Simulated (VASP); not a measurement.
# MoRh (P-6m2) in VASP: single point with r2SCAN

Aim: the single point of MoRh with r2SCAN.

Program: VASP 6.6.1. These are calculated values, not measurements. Logs are shortened: lines on timing, memory, paths and dates and some standing lists are left out, and cuts for length are marked.

## 1. The cell of the first run

The structure is hexagonal, space group P-6m2 (No. 187). Conventional cell: a = 2.758 Å, b = 2.758 Å, c = 4.411 Å, α = 90.00°, β = 90.00°, γ = 120.00°. Within 3.6 Å of Mo (site symmetry -6m2) lie 6 Rh at 2.72 Å and 6 Mo at 2.76 Å. Within 3.6 Å of Rh (site symmetry -6m2) lie 6 Mo at 2.72 Å and 6 Rh at 2.76 Å.

## 2. Single point, r2SCAN

POSCAR reads:

```
MoRh
1.0
    2.7584870145      0.0000000000      0.0000000000
   -1.3792435073      2.3889198306      0.0000000000
    0.0000000000      0.0000000000      4.4108494604
Mo Rh
1 1
Direct
    0.0000000000      0.0000000000      0.5000000000
    0.3333333333      0.6666666667      0.0000000000
```

INCAR.step1 reads:

```
SYSTEM = MoRh
PREC = Accurate
ENCUT = 550
ISMEAR = 0
SIGMA = 0.1
LREAL = .FALSE.
LASPH = .TRUE.
NELM = 120
NBANDS = 22
GGA = PE
ALGO = Normal
EDIFF = 1E-5
LWAVE = .TRUE.
LCHARG = .FALSE.
GGA_COMPAT = .FALSE.
```

INCAR.step2 reads:

```
SYSTEM = MoRh
PREC = Accurate
ENCUT = 550
EDIFF = 1E-6
ISMEAR = 0
SIGMA = 0.1
LREAL = .FALSE.
LASPH = .TRUE.
NELM = 120
ALGO = Normal
ISIF = 2
LWAVE = .FALSE.
LCHARG = .FALSE.
METAGGA = R2SCAN
LMIXTAU = .TRUE.
NBANDS = 22
ISTART = 1
GGA_COMPAT = .FALSE.
```

KPOINTS reads:

```
Automatic mesh
0
G
  36 36 18
  0 0 0
```

Potentials or basis: VASP PAW PBE potentials, release 64 (Mo_sv, Rh_pv).

The run is started by

```console
$ cat potpaw_PBE.64/Mo_sv/POTCAR potpaw_PBE.64/Rh_pv/POTCAR > POTCAR
$ cp INCAR.step1 INCAR
$ mpirun -np 1 vasp_std > vasp.out
$ cp INCAR.step2 INCAR
$ mpirun -np 1 vasp_std > vasp.out
```

OUTCAR:

```text
SYSTEM = MoRh
   PREC = Accurate
   ENCUT = 550
   EDIFF = 1E-6
   ISMEAR = 0
   LREAL = .FALSE.
   LASPH = .TRUE.
   NELM = 120
   ISIF = 2
   METAGGA = R2SCAN
   ISTART = 1

 ion  position               nearest neighbor table
   1  0.000  0.000  0.500-   2 2.72   2 2.72   2 2.72   2 2.72   2 2.72   2 2.72
   2  0.333  0.667  0.000-   1 2.72   1 2.72   1 2.72   1 2.72   1 2.72   1 2.72

  LATTYP: Found a hexagonal cell.
 ALAT       =     2.7584870145
 C/A-ratio  =     1.5990104130

  Lattice vectors:

 A1 = (   2.7584870145,   0.0000000000,   0.0000000000)
 A2 = (  -1.3792435073,   2.3889198306,   0.0000000000)
 A3 = (   0.0000000000,   0.0000000000,   4.4108494604)

Analysis of symmetry for initial positions (statically):
=====================================================================
 Subroutine PRICEL returns:
 Original cell was already a primitive cell.

 Routine SETGRP: Setting up the symmetry group for a
 hexagonal supercell.

 Subroutine GETGRP returns: Found 12 space group operations
 (whereof 12 operations were pure point group operations)
 out of a pool of 24 trial point group operations.

The static configuration has the point symmetry D_3h.

Analysis of symmetry for dynamics (positions and initial velocities):
=====================================================================
 Subroutine PRICEL returns:
 Original cell was already a primitive cell.

 Routine SETGRP: Setting up the symmetry group for a
 hexagonal supercell.

 Subroutine GETGRP returns: Found 12 space group operations
 (whereof 12 operations were pure point group operations)
 out of a pool of 24 trial point group operations.

The dynamic configuration has the point symmetry D_3h.

 Subroutine INISYM returns: Found 12 space group operations
 (whereof 12 operations are pure point group operations),
 and found     1 'primitive' translations

----------------------------------------------------------------------------------------

                                     Primitive cell

  volume of cell :      29.0666

  direct lattice vectors                    reciprocal lattice vectors
     2.758487015  0.000000000  0.000000000     0.362517567  0.209299615  0.000000000
    -1.379243507  2.388919831  0.000000000     0.000000000  0.418599229  0.000000000
     0.000000000  0.000000000  4.410849460     0.000000000  0.000000000  0.226713700

  length of vectors
     2.758487015  2.758487015  4.410849460     0.418599229  0.418599229  0.226713700
[... 65 lines left out ...]
   total plane-waves  NPLWV =  20736
   dimension x,y,z NGX =    24 NGY =   24 NGZ =   36
   dimension x,y,z NGXF=    48 NGYF=   48 NGZF=   72
   ions per type =               1   1
   NGX,Y,Z   is equivalent  to a cutoff of  14.46, 14.46, 13.57 a.u.
   NGXF,Y,Z  is equivalent  to a cutoff of  28.93, 28.93, 27.14 a.u.
 SYSTEM =  MoRh
   PREC   = accura    normal or accurate (medium, high low for compatibility)
   ISTART =      1    job   : 0-new  1-cont  2-samecut
   ICHARG =      0    charge: 1-file 2-atom 10-const
   ISPIN  =      1    spin polarized calculation?
   LNONCOLLINEAR =      F non collinear calculations
   LSORBIT =      F    spin-orbit coupling
   LASPH  =      T    aspherical Exc in radial PAW
   ENCUT  =  550.0 eV  40.42 Ry    6.36 a.u.   5.27  5.27  8.43*2*pi/ulx,y,z
   NELM   =    120;   NELMIN=  2; NELMDL=  0     # of ELM steps
   EDIFF  = 0.1E-05   stopping-criterion for ELM
   LREAL  =      F    real-space projection
[... 7 lines left out ...]
   TEBEG  =    0.0;   TEEND  =   0.0 temperature during run
   PSTRESS=    0.0 pullay stress
   NELECT =      29.0000    total number of electrons
   NUPDOWN=      -1.0000    fix difference up-down
   EMIN   =  10.00;   EMAX   =-10.00  energy-range for DOS
   EFERMI =   0.00;   METHOD = LEGACY
   ISMEAR =     0;   SIGMA  =   0.10  broadening in eV -4-tet -1-fermi 0-gaus
   EFERMI_NEDOS =   21; number of points for ismear=-14 and -15
   IALGO  =     38    algorithm
   IMIX   =      4    mixing-type and parameters
     AMIX     =   0.40;   BMIX     =  1.00
     AMIX_MAG =   1.60;   BMIX_MAG =  1.00
  volume/ion in A,a.u.               =      14.53        98.08
  Fermi-wavevector in a.u.,A,eV,Ry     =   1.635847  3.091302 36.409111  2.675994
  Thomas-Fermi vector in A             =   2.727251
   LORBIT       =      0    0 simple, 1 ext, 2 COOP (PROOUT), +10 PAW based schemes
   METAGGA = R2SCAN    functional components
   LHFCALC =     F    Hartree Fock is set to
   AEXX    =    0.0000 exact exchange contribution
   IVDW    =     0    specifies the selected vdW correction
   LEPSILON=     F    determine dielectric tensor
   LRPA    =     F    only Hartree local field effects (RPA)
 non-spin polarized calculation
 Gauss-broadening in eV      SIGMA  =   0.10
  energy-cutoff  :      550.00
  volume of cell :       29.07
 maximum number of plane-waves:       866
 NGX is ok and might be reduce to    24
   NGX = 11   NGY = 11   NGZ = 17

 number of electron      29.0000001 magnetization

 Free energy of the ion-electron system (eV)
  ---------------------------------------------------
  ext. energy  EPLUGINS =         0.00000000
  ---------------------------------------------------
  free energy    TOTEN  =       -50.38713965 eV

  energy without entropy =      -50.37745903  energy(sigma->0) =      -50.38229934

 E-fermi :  12.2201     XC(G=0): -14.9822

 val. band max:       12.2198969372   @ k =   0.2222   0.1667   0.1111
 cond. band min:      12.2202911511   @ k =   0.2500   0.1389   0.0556
 fundamental gap:      0.0003942139
 Fermi energy:        12.2201273385

 k-point     1 :       0.0000    0.0000    0.0000
  band No.  band energies     occupation
      1     -50.6983      2.00000
      2     -35.9969      2.00000
      3     -35.6002      2.00000
      4     -35.6002      2.00000
      5     -24.1042      2.00000
      6     -23.2854      2.00000
[... 589 lines left out ...]
     21      28.3187      0.00000
     22      29.7311      0.00000

 [... further k-points ...]
[... 5 lines left out ...]
  --------------------------------------------------------------------------------------
  -------------------------------------------------------------------------------------
  Total        0.2074203      0.2074203      0.2283170     -0.0000000      0.0000000      0.0000000
  in kB       11.4331824     11.4331824     12.5850252     -0.0000000      0.0000000      0.0000000
  external PRESSURE =      11.8171300 kB  Pullay stress =       0.0000000 kB

 VOLUME and BASIS-vectors are now :
 -----------------------------------------------------------------------------
  energy-cutoff  :      550.00
  volume of cell :       29.07
      direct lattice vectors                 reciprocal lattice vectors
     2.758487015  0.000000000  0.000000000     0.362517567  0.209299615  0.000000000
    -1.379243507  2.388919831  0.000000000     0.000000000  0.418599229  0.000000000
     0.000000000  0.000000000  4.410849460     0.000000000  0.000000000  0.226713700

 POSITION                                       TOTAL-FORCE (eV/Angst)
 -----------------------------------------------------------------------------------
      0.00000      0.00000      2.20542        -0.000000      0.000000      0.000000
     -0.00000      1.59261      0.00000         0.000000      0.000000      0.000000
 -----------------------------------------------------------------------------------
    total drift:                                0.000000     -0.000000     -0.000000

  FREE ENERGIE OF THE ION-ELECTRON SYSTEM (eV)
  ---------------------------------------------------
  free  energy   TOTEN  =       -50.3871396527 eV

  energy  without entropy=      -50.3774590253  energy(sigma->0) =      -50.38229934
```

OSZICAR.step1:

```text
N       E                     dE             d eps       ncg     rms          rms(c)
DAV:   1     0.326086924197E+03    0.32609E+03   -0.18587E+04 55920   0.150E+03
DAV:   2    -0.122259479424E+02   -0.33831E+03   -0.32757E+03 60632   0.469E+02
DAV:   3    -0.195236859813E+02   -0.72977E+01   -0.72412E+01 65544   0.750E+01
DAV:   4    -0.195632596713E+02   -0.39574E-01   -0.39568E-01 61908   0.577E+00
DAV:   5    -0.195637483687E+02   -0.48870E-03   -0.48870E-03 66788   0.638E-01    0.177E+01
DAV:   6    -0.187937503855E+02    0.77000E+00   -0.45318E+00 64670   0.173E+01    0.747E+00
DAV:   7    -0.190414383825E+02   -0.24769E+00   -0.75296E+00 64856   0.149E+01    0.655E+00
DAV:   8    -0.184016838806E+02    0.63975E+00   -0.26729E+00 63956   0.949E+00    0.840E-01
DAV:   9    -0.183981019622E+02    0.35819E-02   -0.19539E-02 61184   0.109E+00    0.438E-01
DAV:  10    -0.183973568526E+02    0.74511E-03   -0.12691E-03 66908   0.338E-01    0.110E-01
DAV:  11    -0.183973658630E+02   -0.90104E-05   -0.11298E-04 61196   0.799E-02    0.167E-02
DAV:  12    -0.183973613468E+02    0.45161E-05   -0.11735E-05 38692   0.281E-02
   1 F= -.18397361E+02 E0= -.18392326E+02  d E =-.100706E-01
```

It took 16 min on 1 thread of Intel Xeon 6975P-C (Granite Rapids), shared host; peak memory 0.86 GiB.

Results:

* Free energy: -50.3871 eV
* Pressure: 1.2 GPa
* Band gap on the k mesh: zero (an odd number of electrons rules out a gap without spin polarisation)

Levels at points of the mesh, in eV from the Fermi level:
```
           k point  band 12  band 13  band 14  band 15  band 16  band 17  band 18  band 19
(0.00, 0.00, 0.00)    -2.05    -1.51    -1.51    -0.57    -0.57     1.37     2.74     2.74
(0.50, 0.00, 0.00)    -1.75    -1.65    -0.84     0.46     3.00     4.24     4.56     7.26
(0.00, 0.00, 0.50)    -2.92    -2.06    -2.06    -1.71     0.52     0.52     2.65     2.65
(0.50, 0.00, 0.50)    -1.80     0.10     0.34     1.15     1.75     3.26     4.42     4.57
```

Caveat: the PAW data sets were made with another functional, which shifts forces and pressure a little.
